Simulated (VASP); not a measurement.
# CdSe: spontaneous polarisation by Berry phases

CdSe, P6_3mc (no. 186), 4 atoms in the cell. PBE, Berry-phase polarisation along a path; PAW potentials Cd, Se (PBE set).

Geometry: relaxed with this functional.

## Input

INCAR:
```
ALGO = Normal
DIPOL = 0.127 0.213 0.319
EDIFF = 1E-7
ENCUT = 440
GGA = PE
ISMEAR = 0
KPAR = 1
LASPH = True
LCALCPOL = True
LCHARG = False
LREAL = False
LWAVE = False
NELM = 120
PREC = Accurate
SIGMA = 0.02
```

KPOINTS:
```
Automatic mesh
0
Gamma
  8 8 6
  0 0 0
```

POSCAR.step1:
```
CdSe
 1.0000000000000000
     4.3911355595243062   -0.0000000000000000    0.0000000000000000
    -2.1955677797621531    3.8028349460378377    0.0000000000000000
     0.0000000000000000    0.0000000000000000    7.1672073988070499
 Cd  Se
   2   2
Direct
  0.6666666667000031  0.3333333332999970  0.4424999999999991
  0.3333333332999970  0.6666666667000030 -0.0575000000000010
  0.6666666667000031  0.3333333332999970  0.9424999999999990
  0.3333333332999970  0.6666666667000030  0.4424999999999991
```

POSCAR.step2:
```
CdSe
 1.0000000000000000
     4.3911355595243062   -0.0000000000000000    0.0000000000000000
    -2.1955677797621531    3.8028349460378377    0.0000000000000000
     0.0000000000000000    0.0000000000000000    7.1672073988070499
 Cd  Se
   2   2
Direct
  0.6666666667000031  0.3333333332999970  0.4502639193815345
  0.3333333332999970  0.6666666667000030 -0.0497360806184656
  0.6666666667000031  0.3333333332999970  0.9347360806184636
  0.3333333332999970  0.6666666667000030  0.4347360806184636
```

POSCAR.step3:
```
CdSe
 1.0000000000000000
     4.3911355595243062   -0.0000000000000000    0.0000000000000000
    -2.1955677797621531    3.8028349460378377    0.0000000000000000
     0.0000000000000000    0.0000000000000000    7.1672073988070499
 Cd  Se
   2   2
Direct
  0.6666666667000031  0.3333333332999970  0.4580278387630699
  0.3333333332999970  0.6666666667000030 -0.0419721612369302
  0.6666666667000031  0.3333333332999970  0.9269721612369282
  0.3333333332999970  0.6666666667000030  0.4269721612369282
```

POSCAR.step4:
```
CdSe
 1.0000000000000000
     4.3911355595243062   -0.0000000000000000    0.0000000000000000
    -2.1955677797621531    3.8028349460378377    0.0000000000000000
     0.0000000000000000    0.0000000000000000    7.1672073988070499
 Cd  Se
   2   2
Direct
  0.6666666667000031  0.3333333332999970  0.4657917581446054
  0.3333333332999970  0.6666666667000030 -0.0342082418553948
  0.6666666667000031  0.3333333332999970  0.9192082418553927
  0.3333333332999970  0.6666666667000030  0.4192082418553928
```

POSCAR.step5:
```
CdSe
 1.0000000000000000
     4.3911355595243062   -0.0000000000000000    0.0000000000000000
    -2.1955677797621531    3.8028349460378377    0.0000000000000000
     0.0000000000000000    0.0000000000000000    7.1672073988070499
 Cd  Se
   2   2
Direct
  0.6666666667000031  0.3333333332999970  0.4735556775261407
  0.3333333332999970  0.6666666667000030 -0.0264443224738594
  0.6666666667000031  0.3333333332999970  0.9114443224738573
  0.3333333332999970  0.6666666667000030  0.4114443224738574
```

POSCAR.step6:
```
CdSe
 1.0000000000000000
     4.3911355595243062   -0.0000000000000000    0.0000000000000000
    -2.1955677797621531    3.8028349460378377    0.0000000000000000
     0.0000000000000000    0.0000000000000000    7.1672073988070499
 Cd  Se
   2   2
Direct
  0.6666666667000032  0.3333333332999970  0.4813195969076761
  0.3333333332999970  0.6666666667000030 -0.0186804030923239
  0.6666666667000032  0.3333333332999970  0.9036804030923219
  0.3333333332999970  0.6666666667000030  0.4036804030923219
```

POSCAR.step7:
```
CdSe
 1.0000000000000000
     4.3911355595243062   -0.0000000000000000    0.0000000000000000
    -2.1955677797621531    3.8028349460378377    0.0000000000000000
     0.0000000000000000    0.0000000000000000    7.1672073988070499
 Cd  Se
   2   2
Direct
  0.6666666667000032  0.3333333332999970  0.4890835162892115
  0.3333333332999970  0.6666666667000030 -0.0109164837107885
  0.6666666667000032  0.3333333332999970  0.8959164837107865
  0.3333333332999970  0.6666666667000030  0.3959164837107865
```

POSCAR.step8:
```
CdSe
 1.0000000000000000
     4.3911355595243062   -0.0000000000000000    0.0000000000000000
    -2.1955677797621531    3.8028349460378377    0.0000000000000000
     0.0000000000000000    0.0000000000000000    7.1672073988070499
 Cd  Se
   2   2
Direct
  0.6666666667000032  0.3333333332999970  0.4968474356707470
  0.3333333332999970  0.6666666667000030 -0.0031525643292531
  0.6666666667000032  0.3333333332999970  0.8881525643292510
  0.3333333332999970  0.6666666667000030  0.3881525643292511
```

POSCAR.step9:
```
CdSe
 1.0000000000000000
     4.3911355595243062   -0.0000000000000000    0.0000000000000000
    -2.1955677797621531    3.8028349460378377    0.0000000000000000
     0.0000000000000000    0.0000000000000000    7.1672073988070499
 Cd  Se
   2   2
Direct
  0.6666666667000032  0.3333333332999970  0.5046113550522824
  0.3333333332999970  0.6666666667000030  0.0046113550522823
  0.6666666667000032  0.3333333332999970  0.8803886449477156
  0.3333333332999970  0.6666666667000030  0.3803886449477157
```

Commands (each step's output is kept before the next begins):
```
cat potpaw_PBE.64/Cd/POTCAR potpaw_PBE.64/Se/POTCAR > POTCAR
cp POSCAR.step1 POSCAR
mpirun -np 4 vasp_std > vasp.out
rm WAVECAR CHG
cp POSCAR.step2 POSCAR
mpirun -np 4 vasp_std > vasp.out
rm WAVECAR CHG
cp POSCAR.step3 POSCAR
mpirun -np 4 vasp_std > vasp.out
rm WAVECAR CHG
cp POSCAR.step4 POSCAR
mpirun -np 4 vasp_std > vasp.out
rm WAVECAR CHG
cp POSCAR.step5 POSCAR
mpirun -np 4 vasp_std > vasp.out
rm WAVECAR CHG
cp POSCAR.step6 POSCAR
mpirun -np 4 vasp_std > vasp.out
rm WAVECAR CHG
cp POSCAR.step7 POSCAR
mpirun -np 4 vasp_std > vasp.out
rm WAVECAR CHG
cp POSCAR.step8 POSCAR
mpirun -np 4 vasp_std > vasp.out
rm WAVECAR CHG
cp POSCAR.step9 POSCAR
mpirun -np 4 vasp_std > vasp.out
```

## Result

- Polarisation against the centrosymmetric parent (C/m²): 0.472
- Energy over the polar cell at the parent (eV/atom): 0.1890

Along the path from the centrosymmetric parent:

| fraction | polarisation (C/m²) | energy (meV/atom) | gap (eV) |
|---|---|---|---|
| 0.000 | 0.000 0.000 0.000 | 0.0 | 0.80 |
| 0.125 | 0.000 0.000 0.051 | -6.1 | 0.80 |
| 0.250 | 0.000 0.000 0.103 | -23.6 | 0.79 |
| 0.375 | 0.000 0.000 0.156 | -50.6 | 0.76 |
| 0.500 | 0.000 0.000 0.212 | -83.8 | 0.73 |
| 0.625 | 0.000 0.000 0.272 | -119.4 | 0.67 |
| 0.750 | 0.000 0.000 0.335 | -152.8 | 0.61 |
| 0.875 | 0.000 0.000 0.402 | -178.4 | 0.57 |
| 1.000 | 0.000 0.000 0.472 | -189.0 | 0.53 |

Limits: the cell was relaxed beforehand at a higher cutoff and on a dense mesh; whether these settings would do for relaxing it wasn't tried.

VASP 6.6.1 took 391 s on 4 cores (AMD EPYC 9R45 (Zen 5)), a shared host.
